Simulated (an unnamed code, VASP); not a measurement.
## Cross-check of TaC (Tantalcarbide) between VASP and the unnamed code

Wanted: the spread between two codes on one cell, functional and k mesh. The cell is taken from a series of VASP runs on this material, whose earlier steps may have relaxed, scaled or displaced it; both programs get it as it stands.

Program: the unnamed code. Level of theory: plane waves, with VASP 6.6.1 beside it; relaxation of cell and atoms at PBEsol, spin-orbit coupling. Results are calculated unless marked as measured.

### Step 1. Starting point

Symmetry: Fm-3m, No. 225, cubic system. The conventional cell has a = 4.454 Å, b = 4.454 Å, c = 4.454 Å, α = 90.00°, β = 90.00°, γ = 90.00°. Nearest to Ta lie 6 C at 2.23 Å. Nearest to C lie 6 Ta at 2.23 Å. Farther neighbours are not listed.

### Step 2. The unnamed code: relaxation of cell and atoms, PBEsol, spin-orbit coupling

The unnamed code runs on its fully relativistic PAW (standard-fr) files.

The relaxed volume is the usual yardstick between codes: its relative difference is about their pressure difference at one cell divided by the bulk modulus.

Input file input.yaml:

```yaml
crystal:
  lattice:
    - [0.0, 2.227, 2.227]
    - [2.227, 0.0, 2.227]
    - [2.227, 2.227, 0.0]
  atoms:
    - { symbol: Ta, position: [0.0, 0.0, 0.0] }
    - { symbol: C, position: [0.5, 0.5, 0.5] }
hamiltonian:
  xc: pbesol
  pseudopotentials: { kind: paw_fr }
magnetization:
  noncollinear: true
  spin_orbit: true
kpoints:
  mp_grid: { grid: [8, 8, 8] }
scf:
  occupations: { method: methfessel_paxton, width: 0.1 }
relax:
  f_tol: 0.01
  max_steps: 60
  cell: { stress_tol: 0.05 }
output:
  forces: true
  stress: true
```

Command:

```sh
dft run input.yaml --threads 4 --pin off --max-ram 9216MiB --backend cpu --events-out ev --progress --plain --runs-dir out
```

Numbers of over 12 decimals in the logs are rounded to 6 here.

Output:

```text
Engine: dft, aarch64-unknown-linux-gnu
Pseudopotentials: kind: paw_fr
Pseudopotential: Ta, paw_fr, valence charge 13, recommended cutoff 420 eV (normal), Ta.paw#standard-fr
Pseudopotential: C, paw_fr, valence charge 4, recommended cutoff 420 eV (normal), C.paw#standard-fr
Functional definition: PBEsol
  exchange = pbesol_x
  correlation = pbesol_c
non-collinear run that drives no moment, with spin-orbit: no starting moment large enough to seed its density (crystal.atoms[].spin), no starting occupations that ask for one, no magnetisation constraint and no magnetic field, so the semilocal B_xc is pinned to zero
Crystal: 2 atoms, lattice volume = 22.090 Å³
Basis set: ecut = 420 eV, 411 PW (Γ), exchange–correlation on 48×48×48 points (8 copies of the dense FFT grid, shifted against one another)
Bands: 26, of which v1, the nominal top of the filled ones, is band 17 counted from 1 (16 counted from 0)
Symmetry: 48 space group operations + 48 with time reversal
Magnetic group: BNS 225.117 (UNI 1619), of the structure as read, at distance tolerance 2.8e-5 Å
k-points: 29 of 512
Projection manifold: j_resolved (fully-relativistic pseudo-atomic orbitals)
Non-local potential: Ta, projectors of the file, l = 0: 3, l = 1: 4, l = 2: 4, l = 3: 2
Non-local potential: C, projectors of the file, l = 0: 2, l = 1: 4, l = 2: 2
PAW form: soft (Blöchl's): semilocal exchange-correlation on the pseudo side does not see the compensation charge
PAW frozen core: Ta, regenerated for the run's functional, and the local potential with it (the file was generated under x = pbe(κ = 0.804, μ = 0.219515), c = pbe(β = 0.066725))
PAW frozen core: C, regenerated for the run's functional, and the local potential with it (the file was generated under x = pbe(κ = 0.804, μ = 0.219515), c = pbe(β = 0.066725))
PAW one-centre angular grid: Ta, 590 points (default); XC on 64 Gauss nodes
PAW one-centre angular grid: C, 110 points (default); XC on 64 Gauss nodes
Initial density: superposition of atomic densities (chi_scale 0.1, normalization cell, long waves kept (reshape's long-wave potential 0.00 eV rms))
Initial wavefunctions: pseudopotential atomic-orbital guess
Functional: x = pbesol(κ = 0.804, μ = 0.123457), c = pbesol(β = 0.046)
SCF iter   1: F=—  HF=-10077.395087 eV  |F-HF|=—  |Δ(HF+E_count)|=         —  Δρ=1.01e-1  dr2=3.12e0  dr2_m=0.00e0 (ungated)  ethr=3.10e-3  |M|=0.00e0 ∫|m|=0.00e0 μB  |m|>n=0.0e0 m-floor=0.0e0 τ_xc=0.0e0  β_m=0.30  ⟨swp⟩=5.8  Hψ=1830  notcnv=0  defer=2
preconditioner: auto → none  [insulator: Δε(μ)=0.083 eV  Ē_g=11.051 eV  σ=0.100 eV  W_gap=0.63  n_scr=8 (ndim 8)  ℏωp=23.7 eV  f_vac=0.000  D(μ)=2.06/eV (n_scr^D=26)  ε∞_Penn≈5.6]
SCF iter   2: F=—  HF=-10076.607070 eV  |F-HF|=—  |Δ(HF+E_count)|=   7.88e-1  S|Δr|=    0.00e0  Δρ=2.77e-2  dr2=7.23e-2  dr2_m=0.00e0 (ungated)  ethr=3.10e-3  |M|=0.00e0 ∫|m|=0.00e0 μB  |m|>n=0.0e0 m-floor=0.0e0 τ_xc=0.0e0  β_m=0.31  ⟨swp⟩=2.6  Hψ=746  notcnv=0  defer=78
SCF iter   3: F=—  HF=-10076.619103 eV  |F-HF|=—  |Δ(HF+E_count)|=   1.20e-2  S|Δr|=    0.00e0  Δρ=1.84e-2  dr2=2.79e-2  dr2_m=0.00e0 (ungated)  ethr=4.25e-4  |M|=0.00e0 ∫|m|=0.00e0 μB  |m|>n=0.0e0 m-floor=0.0e0 τ_xc=0.0e0  β_m=0.61  ⟨swp⟩=1.0  Hψ=362  notcnv=0  defer=78
SCF iter   4: F=—  HF=-10076.632322 eV  |F-HF|=—  |Δ(HF+E_count)|=   1.32e-2  S|Δr|=    0.00e0  Δρ=7.26e-4  dr2=4.40e-5  dr2_m=0.00e0 (ungated)  ethr=1.64e-4  |M|=0.00e0 ∫|m|=0.00e0 μB  |m|>n=0.0e0 m-floor=0.0e0 τ_xc=0.0e0  β_m=0.59  ⟨swp⟩=2.9  Hψ=496  notcnv=0  defer=78
SCF iter   5: F=—  HF=-10076.632376 eV  |F-HF|=—  |Δ(HF+E_count)|=   5.39e-5  S|Δr|=    0.00e0  Δρ=3.85e-4  dr2=8.30e-6  dr2_m=0.00e0 (ungated)  ethr=2.59e-7  |M|=0.00e0 ∫|m|=0.00e0 μB  |m|>n=0.0e0 m-floor=0.0e0 τ_xc=0.0e0  β_m=0.80  ⟨swp⟩=2.2  Hψ=594  notcnv=0  defer=78
SCF iter   6: F=—  HF=-10076.632377 eV  |F-HF|=—  |Δ(HF+E_count)|=   7.50e-7  S|Δr|=    0.00e0  Δρ=1.13e-4  dr2=1.17e-6  dr2_m=0.00e0 (ungated)  ethr=4.88e-8  |M|=0.00e0 ∫|m|=0.00e0 μB  |m|>n=0.0e0 m-floor=0.0e0 τ_xc=0.0e0  β_m=0.72  ⟨swp⟩=2.4  Hψ=550  notcnv=0  defer=78
SCF iter   7: F=-10076.632376 eV  HF=-10076.632376 eV  |F-HF|=2.83e-8  |Δ(HF+E_count)|=   6.00e-7  S|Δr|=    0.00e0  Δρ=2.08e-5  dr2=3.91e-8  dr2_m=0.00e0 (ungated)  ethr=5.88e-10  |M|=0.00e0 ∫|m|=0.00e0 μB  |m|>n=0.0e0 m-floor=0.0e0 τ_xc=0.0e0  ⟨swp⟩=3.1  Hψ=1342  notcnv=0
SCF 1 converged in 7 iterations: F = -10076.632376 eV  dr2 = 3.91e-8
  greatest PAW one-centre occupation: 1.000 electrons in one spin orbital (limit 2), on the Ta atom at site 0 (counted from 0), in its partial waves of l = 0
relax step   1: F+E_penalty+E_count = -10076.63237595 eV  Δ(F+E_penalty+E_count) = +0.000e0 eV  max|allowed force component| = 8.875e-30 eV/Å  Δτ_max = 0.0000 Å  P = -3.598 GPa  Ω = 22.090 Å³  (7 SCF iters, dr2 threshold 1.00e-7 eV, accepted)
[...]
relax step   2: F+E_penalty+E_count = -10076.63477747 eV  Δ(F+E_penalty+E_count) = -2.402e-3 eV  max|allowed force component| = 6.089e-30 eV/Å  Δτ_max = 0.0000 Å  P = +2.206 GPa  Ω = 21.719 Å³  energy of the carried Pulay correction = +6.981e-4 eV  (5 SCF iters, dr2 threshold 2.00e-7 eV, accepted)
[...]
relax step   3: F+E_penalty+E_count = -10076.63545215 eV  Δ(F+E_penalty+E_count) = -6.747e-4 eV  max|allowed force component| = 4.174e-30 eV/Å  Δτ_max = 0.0000 Å  P = -0.039 GPa  Ω = 21.859 Å³  energy of the carried Pulay correction = +4.342e-4 eV  (4 SCF iters, dr2 threshold 2.00e-7 eV, accepted)
[...]
relax step   4: F+E_penalty+E_count = -10076.63495771 eV  Δ(F+E_penalty+E_count) = +4.944e-4 eV  max|allowed force component| = 3.747e-30 eV/Å  Δτ_max = 0.0000 Å  P = -0.061 GPa  Ω = 21.859 Å³  stress off target by 6.13e-2 GPa  SCF on the basis re-selected at this cell (its energy is not comparable with the rows above)  (5 SCF iters)
[...]
relax step   5: F+E_penalty+E_count = -10076.63496583 eV  Δ(F+E_penalty+E_count) = -8.119e-6 eV  max|allowed force component| = 5.752e-30 eV/Å  Δτ_max = 0.0000 Å  P = -0.001 GPa  Ω = 21.855 Å³  energy of the carried Pulay correction = +7.378e-6 eV  (3 SCF iters, dr2 threshold 9.39e-9 eV, accepted)
[...]
relax step   6: F+E_penalty+E_count = -10076.63496583 eV  Δ(F+E_penalty+E_count) = -6.494e-10 eV  max|allowed force component| = 5.555e-30 eV/Å  Δτ_max = 0.0000 Å  P = -0.001 GPa  Ω = 21.855 Å³  stress off target by 9.42e-4 GPa  SCF on the basis re-selected at this cell (its energy is not comparable with the rows above)  (4 SCF iters)
basis re-selected at this cell: Δ(F+E_penalty+E_count) = -6.494e-10 eV, ΔP = -0.000 GPa vs the last step (what re-selecting the basis moved, of the pressure what is left beyond the Pulay correction that the steps carried, after the strain that the cell walked since its last selection, with what the two solves' SCF thresholds leave and, on support functions, any second-order correction that the steps lacked; it is no  [...]
SCF converged after 4 iterations
Stability not checked: this state was not tested for a lower state beside it, because cold or Methfessel-Paxton smearing, or corrected tetrahedra, fill the levels in a way that the test cannot read (fill_not_monotonic; see scf.lower_state_search)
Magnetization: |M| = 0.0000 μB,  M = (+0.0000, +0.0000, +0.0000) μB
Absolute magnetization: 0.0000 μB (∫|m|)
  site 0: m = (+0.0000, +0.0000, +0.0000) μB, |m| = 0.0000 μB  (R = 0.92 Å)
  site 1: m = (+0.0000, +0.0000, +0.0000) μB, |m| = 0.0000 μB  (R = 0.92 Å)
Free energy (F): -10076.634966 eV
Harris-Foulkes:  -10076.634966 eV  (|F-HF|=2.55e-11)
Internal energy: -10076.634481 eV  (E = F + TS)
E sigma→0 (E₀):  -10076.634845 eV
Entropy (-TS):   -0.000485 eV (-0.243 meV/atom)
Fermi energy:    20.355727 eV
--- Per-component energies (eV) ---
  E_band       = -64.938638
  E_kinetic    = 457.316874
  E_local      = -547.767864  (includes V_loc(G=0)·N_el)
  E_nonlocal   = 40.482391
  E_hartree    = 186.140237
  E_xc         = -266.204140
  E_vxc        = -265.317329  (∫ρ·V_xc dr)
  E_paw        = -8386.992944  (= ΣΔE_a)
  E_vpaw       = -121.933237  (= ΣTr[D̂ρ^β])
  E_aug_tail   = 0.000128  (compensation charges beyond the density's cutoff)
  E_ewald      = -1559.848634
  E_core_change = 0.239473  (= ΣΔE_core)
  E_smearing   = -0.000485  (= −TS)
  E_closure    = -0.000000  (closes the sum)
  Σ components = -10076.634966   (vs F -10076.634966, Δ=0.00e0)
--- Forces (eV/Å), atoms counted from 1 ---
  atom   1  Ta    -0.00000000     0.00000000    -0.00000000
  atom   2  C      0.00000000    -0.00000000     0.00000000
  max |Σ_I F_I| component: 8.87e-30 eV/Å
--- Stress (GPa, compression-positive) ---
       -0.000942      -0.000000      -0.000000
       -0.000000      -0.000942      -0.000000
       -0.000000      -0.000000      -0.000942
  P = ⅓ Tr σ = -0.0009 GPa (-0.009 kbar)
--- Relaxed structure (4 steps of the walk, 4 accepted, 2 SCFs on fresh bases) ---
  F+E_penalty+E_count = -10076.63496583 eV   max|allowed force component| = 5.555e-30 eV/Å   (the final SCF, on the basis selected at the relaxed cell)
  cell:  # Å, volume = 21.8549 Å³
    - [0, 2.219080, 2.219080]
    - [2.219080, 0, 2.219080]
    - [2.219080, 2.219080, 0]
  atoms:
    - { symbol: Ta, position: [0, 0, 0] }
    - { symbol: C, position: [0.5, 0.5, 0.5] }
```

Wall time 3.1 s (4 threads of Arm Neoverse V2, shared host); peak memory 0.39 GiB.

[end of part 1 of 2]

[Lines on the potential files, build, host, timing and source positions are cut from VASP's logs without a mark.]

[Logs are printed without paths, hosts, clocks, repeated set-up lines and the standing remarks that a program may print on its own settings, such as how far it seeks lower states.]

[Hosts, paths, dates, database ids (printed as entryN), source tags and the programs' standing remarks are cut or masked in the printed files.]
